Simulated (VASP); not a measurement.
## A single sheet of MgI2 in VASP

Aim: model a single sheet of MgI2 by a slab and find how far its highest filled level lies below the vacuum.

Method: PBEsol; plane waves and PAW (I, Mg), in VASP 6.6.1.

Most raw output is cut from this account.

## 1. The structure

The cell holds 3 atoms: 2 I and 1 Mg. Cell: a = 4.140 Å, b = 4.140 Å, c = 18.440 Å, α = 90.0°, β = 90.0°, γ = 120.0°. It derives from MgI2. 1 sheet cut from a layered arrangement of the crystal. Vacuum lies along c.

## 2. Relaxing the slab

All atoms relax at the fixed cell.

File INCAR:

```
SYSTEM = MgI2
PREC = Normal
ENCUT = 300
EDIFF = 1E-05
NELM = 120
ISMEAR = 0
SIGMA = 0.05
LREAL = .FALSE.
ALGO = Fast
GGA = PS
NBANDS = 14
LORBIT = 11
LWAVE = .FALSE.
LCHARG = .FALSE.
KPAR = 2
IBRION = 2
NSW = 40
ISIF = 2
EDIFFG = -0.03
POTIM = 0.4
MAXMIX = 40
IDIPOL = 3
LDIPOL = .TRUE.
DIPOL = 0.5 0.5 0.5
```

File POSCAR:

```
MgI2
1.0
    4.1400000000      0.0000000000      0.0000000000
   -2.0700000000      3.5853451720      0.0000000000
    0.0000000000      0.0000000000     18.4400000000
I Mg
2 1
Direct
    0.3333333330      0.6666666670      0.5932754880
    0.6666666670      0.3333333330      0.4067245120
    0.0000000000      0.0000000000      0.5000000000
```

File KPOINTS:

```
Automatic mesh
0
Gamma
9 9 1
0 0 0
```

The projector-augmented-wave data sets are I and Mg (PBE family, release 64).

The run is started by

```sh
mpirun -np 2 vasp_std
```

Wall time 12 s (2 MPI ranks of AMD EPYC 7R43, shared host); peak memory 0.3 GiB; 23 s of CPU time.

The gap is read on the k-mesh alone, so it is an upper bound where the band edges lie off the mesh. The PAW data sets were made with PBE, which is usual practice but a small mismatch for other functionals. The run keeps the 12 symmetry operations of its start, so it cannot find a distortion of lower symmetry.

Step by step:

| step | energy less that of the first step (eV) | largest force (eV/Å) |
| --- | --- | --- |
| 1 | 0.0000 | 0.2665 |
| 2 | -0.0051 | 0.2184 |
| 3 | -0.0119 | 0.1250 |
| 4 | -0.0144 | 0.0722 |
| 5 | -0.0153 | 0.0095 |

The atoms that moved most (Å):

| atom | dx | dy | dz | length |
| --- | --- | --- | --- | --- |
| I2 | 0.000 | 0.000 | 0.055 | 0.055 |
| I1 | 0.000 | 0.000 | -0.055 | 0.055 |

Final coordinates:

```xyz
3
Lattice="4.1400 0.0000 0.0000 -2.0700 3.5853 0.0000 0.0000 0.0000 18.4400" Properties=species:S:1:pos:R:3
I     0.0000    2.3902   10.8850
I     2.0700    1.1951    7.5550
Mg    0.0000    0.0000    9.2200
```

Numbers from this step:

| Quantity | Value |
| --- | --- |
| electronic cycles | 35 |
| electrons | 16 |
| free energy (TOTEN) | -8.399 eV |
| Fermi energy | -2.961 eV |
| metallic | no |
| dipole moment | 0, 0, 0 e·Å |
| gap on the k-mesh | 3.666 eV |
| least direct gap on the k-mesh | 4.053 eV |

The run ended after 5 ionic steps, 0.015 eV below its first step, once the forces on the free atoms met EDIFFG = -0.03.

## 3. Potential and states of the slab

A static run writes the electrostatic potential without exchange and correlation (LVHAR), which is flat in the vacuum and gives the level to count from. The dipole correction cancels the field that unlike faces would set up across the vacuum.

File INCAR:

```
SYSTEM = MgI2
PREC = Normal
ENCUT = 300
EDIFF = 1E-06
NELM = 120
ISMEAR = 0
SIGMA = 0.05
LREAL = .FALSE.
ALGO = Fast
GGA = PS
NBANDS = 21
LORBIT = 11
LWAVE = .FALSE.
LCHARG = .TRUE.
IDIPOL = 3
LDIPOL = .TRUE.
DIPOL = 0.5 0.5 0.5
LVHAR = .TRUE.
LVACPOTAV = .TRUE.
LELF = .TRUE.
NEDOS = 1500
```

File POSCAR:

```
MgI2
1.0
    4.1400000000      0.0000000000      0.0000000000
   -2.0700000000      3.5853451720      0.0000000000
    0.0000000000      0.0000000000     18.4400000000
I Mg
2 1
Direct
    0.3333333330      0.6666666670      0.5902922217
    0.6666666670      0.3333333330      0.4097077783
    0.0000000000      0.0000000000      0.5000000000
```

KPOINTS is that of step 2.

File KPOINTS_OPT:

```
Line mode
14
Line-mode
Reciprocal
  0.00000000   0.00000000   0.00000000 GAMMA
  0.50000000   0.00000000   0.00000000 M

  0.50000000   0.00000000   0.00000000 M
  0.33333333   0.33333333   0.00000000 K

  0.33333333   0.33333333   0.00000000 K
  0.00000000   0.00000000   0.00000000 GAMMA
```

The run is started by

```sh
mpirun -np 2 vasp_std
```

Elapsed: 21 s, on 2 MPI ranks; peak memory 0.28 GiB; 40 s of CPU time.

Numbers from this step:

* electronic cycles: 20
* Fermi energy: -2.990 eV
* least gap on mesh and path: 3.613 eV
* least direct gap on mesh and path: 4.052 eV
* vacuum levels: 3.199, 3.199 eV
* ionisation potentials of the upper and lower face: 6.408, 6.408 eV
* electron affinities of the upper and lower face: 2.795, 2.795 eV

Electronic bands along the path, in eV, zero at the valence-band top; v1 is the highest filled band, c1 the lowest empty one:

| point | v4 | v3 | v2 | v1 | c1 | c2 | c3 | c4 |
| --- | --- | --- | --- | --- | --- | --- | --- | --- |
| Γ | -0.29 | -0.29 | 0.00 | 0.00 | 4.05 | 4.81 | 6.06 | 6.16 |
| 0.46 of the way | -1.22 | -0.77 | -0.55 | -0.18 | 4.60 | 5.48 | 6.12 | 6.59 |
| M | -1.41 | -1.20 | -0.73 | -0.47 | 3.61 | 5.39 | 5.58 | 6.57 |
| 0.46 of the way | -1.81 | -1.49 | -0.81 | -0.66 | 4.15 | 6.08 | 6.12 | 6.77 |
| K | -2.51 | -1.99 | -0.79 | -0.79 | 4.46 | 6.42 | 6.42 | 7.97 |
| 0.46 of the way | -1.78 | -0.90 | -0.84 | -0.44 | 4.78 | 5.97 | 6.29 | 6.79 |
| Γ | -0.29 | -0.29 | 0.00 | 0.00 | 4.05 | 4.81 | 6.06 | 6.16 |

Of the projections kept (I, Mg), the largest for each band there; the rest of the weight can lie on other orbitals:

| point | v4 | v3 | v2 | v1 | c1 | c2 | c3 | c4 |
| --- | --- | --- | --- | --- | --- | --- | --- | --- |
| Γ | I 0.99 | I 0.99 | I 0.98 | I 0.98 | I 0.63 | I 0.71 | I 0.69 | I 1.00 |
| M | I 0.97 | I 0.96 | I 0.99 | I 0.99 | Mg 0.54 | I 0.79 | I 0.84 | I 0.70 |
| K | I 0.96 | I 0.95 | I 0.99 | I 0.99 | I 0.54 | I 0.78 | I 0.78 | I 0.85 |
| Γ | I 0.99 | I 0.99 | I 0.98 | I 0.98 | I 0.63 | I 0.71 | I 0.69 | I 1.00 |

The density of states has structure finer than the step of the table below, so its rows give means over 1 eV, whole bins alone (the curve runs from -12.0 to 11.5 eV). Peaks (eV: height): total -11.1: 11.2, -0.5: 10.0, 6.6: 9.81, 8.4: 10.0; I s -11.1: 8.48; I p -2.9: 2.35, -1.6: 3.94, -1.0: 3.55, -0.5: 5.52; I d 6.6: 0.885, 7.4: 0.738, 8.9: 0.880, 10.1: 0.828; Mg s -3.3: 0.249, 4.2: 0.420, 4.4: 0.636, 4.6: 0.681.

Means over bins of 0.085 eV. Density of states against energy, zero at the valence-band top; means over each step; values in states/eV/cell:

| energy (eV) | total | I s | I p | I d | Mg s | Mg p |
| --- | --- | --- | --- | --- | --- | --- |
| -11 | 3.21 | 2.38 | 0.00407 | 7.7e-5 | 0.00253 | 0.00566 |
| -10 | 0 | 0 | 0 | 0 | 0 | 0 |
| -9 | 0 | 0 | 0 | 0 | 0 | 0 |
| -8 | 0 | 0 | 0 | 0 | 0 | 0 |
| -7 | 0 | 0 | 0 | 0 | 0 | 0 |
| -6 | 0 | 0 | 0 | 0 | 0 | 0 |
| -5 | 0 | 0 | 0 | 0 | 0 | 0 |
| -4 | 0.175 | 0.00136 | 0.0579 | 5.3e-4 | 0.0104 | 3.3e-5 |
| -3 | 2.99 | 0.0615 | 1.07 | 0.00736 | 0.109 | 0.0246 |
| -2 | 2.26 | 0.00803 | 0.994 | 0.00691 | 0.00509 | 0.0382 |
| -1 | 4.81 | 0.00984 | 2.50 | 0.00758 | 0.00557 | 0.0373 |
| 0 | 1.74 | 0.00160 | 0.991 | 0.00193 | 5.9e-4 | 0.00731 |
| 1 | 0 | 0 | 0 | 0 | 0 | 0 |
| 2 | 0 | 0 | 0 | 0 | 0 | 0 |
| 3 | 8.7e-4 | 1.4e-5 | 6.4e-5 | 5.5e-5 | 1.5e-4 | 1.3e-6 |
| 4 | 1.16 | 0.0260 | 0.140 | 0.0645 | 0.199 | 0.00383 |
| 5 | 1.37 | 0.0648 | 0.147 | 0.0736 | 0.142 | 0.0323 |
| 6 | 3.41 | 0.0903 | 0.176 | 0.250 | 0.0147 | 0.0961 |
| 7 | 5.31 | 0.0576 | 0.307 | 0.479 | 0.0112 | 0.298 |
| 8 | 4.36 | 0.0207 | 0.240 | 0.301 | 0.0125 | 0.0836 |
| 9 | 4.39 | 0.0215 | 0.264 | 0.326 | 0.0128 | 0.0465 |
| 10 | 5.19 | 0.0238 | 0.199 | 0.442 | 0.0207 | 0.0653 |
| 11 | 2.75 | 0.0117 | 0.0889 | 0.183 | 0.00792 | 0.0371 |

Zero at the Fermi level. Planar average of the electrostatic potential against height:

| height (Å) | planar average of the electrostatic potential (eV) |
| --- | --- |
| 0.0 | 6.19 |
| 0.5 | 6.19 |
| 1.0 | 6.19 |
| 1.5 | 6.19 |
| 2.0 | 6.19 |
| 2.5 | 6.19 |
| 3.0 | 6.19 |
| 3.5 | 6.19 |
| 4.0 | 6.19 |
| 4.5 | 6.18 |
| 5.0 | 6.16 |
| 5.5 | 6.07 |
| 6.0 | 5.67 |
| 6.5 | 3.88 |
| 7.0 | -4.37 |
| 7.5 | -11.1 |
| 8.0 | -7.75 |
| 8.5 | -0.961 |
| 9.0 | -1.28 |
| 9.5 | -1.18 |
| 10.0 | -1.36 |
| 10.5 | -8.63 |
| 11.0 | -10.8 |
| 11.5 | -3.11 |
| 12.0 | 4.29 |
| 12.5 | 5.75 |
| 13.0 | 6.09 |
| 13.5 | 6.17 |
| 14.0 | 6.18 |
| 14.5 | 6.19 |
| 15.0 | 6.19 |
| 15.5 | 6.19 |
| 16.0 | 6.19 |
| 16.5 | 6.19 |
| 17.0 | 6.19 |
| 17.5 | 6.19 |
| 18.0 | 6.19 |

Density of states in the PAW spheres, an atom over height of the layer and energy from the Fermi level.

Ten even steps from '_' (0.00 states/eV) to '@' (2.22 states/eV), each cell a mean:
```
______
______
::__::
@@__@@
==__==
--__--
--__--
..__..
::__::
--__--
::__::
______
______
______
______
______
______
______
______
______
______
______
```
Columns: height of the layer (Å) from 7.6 to 10.9; rows upwards: energy from the Fermi level (eV) from -7.9 to 0.5.

Electrostatic potential energy in the ca plane at fractional y = 0.000, with atoms of Mg within 0.2 Å of it. With pseudopotentials it is smooth inside the atoms' cores, unlike the true potential.

Ten even steps from '0' (-13 eV) to '9' (3 eV), each cell a mean:
```
99999999999999999985000037899999999999999999
99999999999999999886410257899999999999999999
99999999999999998877765677789999999999999999
99999999999999997656788876578999999999999999
99999999999999997556788875568999999999999999
99999999999999998667777776678999999999999999
99999999999999999887643567889999999999999999
99999999999999999986200047899999999999999999
99999999999999999985000027899999999999999999
```
Columns run along c (18.4 Å; values clipped at the 3rd and 97th percentile), rows up along a (4.1 Å). Atoms in or near the plane, at fractional coordinates: Mg at (0.50, 0.00).

ELF in the ca plane at fractional y = 0.000, with atoms of Mg within 0.2 Å of it. It is the smooth field of the valence electrons, not physical close to the nuclei.

Ten even steps from '0' (0.00) to '9' (0.83), each cell a mean:
```
00000000000000000011100011100000000000000000
00000000000000012345421355431000000000000000
00000001000000247888632578876310000000100000
00000000002002479999731589998631000000000000
00000000000002589999731589999741000000000000
00000100000001368999732589997521003001000000
00000000000000124677631467653200000000000000
00000000000000001123210133210000000000000000
00000000000000000001000011000000000000000000
```
Columns run along c (18.4 Å), rows up along a (4.1 Å). Atoms in or near the plane, at fractional coordinates: Mg at (0.50, 0.00).

Valence density in the ca plane at fractional y = 0.000, with atoms of Mg within 0.2 Å of it. It is the smooth field of the valence electrons, not physical close to the nuclei.

Ten even steps from '0' (0.00 e/Å³) to '9' (0.34 e/Å³), each cell a mean:
```
00000000000000000111100111100000000000000000
00000000000000001223211223210000000000000000
00000000000000012455322345531000000000000000
00000000000000024797422368863100000000000000
00000000000000025898422369973100000000000000
00000000000000013676422357752100000000000000
00000000000000002344322234321000000000000000
00000000000000000122211122110000000000000000
00000000000000000011100111100000000000000000
```
Columns run along c (18.4 Å), rows up along a (4.1 Å). Atoms in or near the plane, at fractional coordinates: Mg at (0.50, 0.00).

The map of layer states is cut here 0.5 eV above the Fermi level, so it leaves out the states above that.

The vacuum level lies 6.41 eV above the highest filled level at the upper face; both faces agree, as the slab has next to no dipole.

The program found no field-free point at its default tolerance, but its printed level agrees with the flat part of the planar average.

## 4. Derived quantities

This step: slab, PBEsol; plane waves and PAW (VASP 6.6.1).

No new run; the numbers come from the runs before.

Numbers from this step:

```yaml
ionisation_potential_at_the_upper_face: 6.408 eV
```

## 5. Summary of results

| Property | Result |
| --- | --- |
| ionisation potential of the clean slab | 6.41 eV |

**Reading.** The ionisation potential is 6.41 eV at both faces. The atom that ends on top (I) moved inwards by 0.06 Å, counted from the mean of all atoms. Semilocal band edges put the ionisation potential too low and the gap too small. Spin-orbit coupling is left out, which matters for the heavy elements here. The cell in the plane was kept as given and was not relaxed here. The slab has a gap, so the level below the vacuum is counted from the highest filled level.

[Lines on the potential files, build, host, timing and source positions are cut from VASP's logs without a mark.]

[Logs are printed without paths, hosts, clocks, repeated set-up lines and the standing remarks that a program may print on its own settings, such as how far it seeks lower states.]

[Hosts, paths, dates, database ids (printed as entryN), source tags and the programs' standing remarks are cut or masked in the printed files.]

[Runs that stopped without an error message from VASP are left out.]

[In band tables of VASP the shares of atoms and orbitals are scaled to a sum of 1 inside the atoms' spheres.]
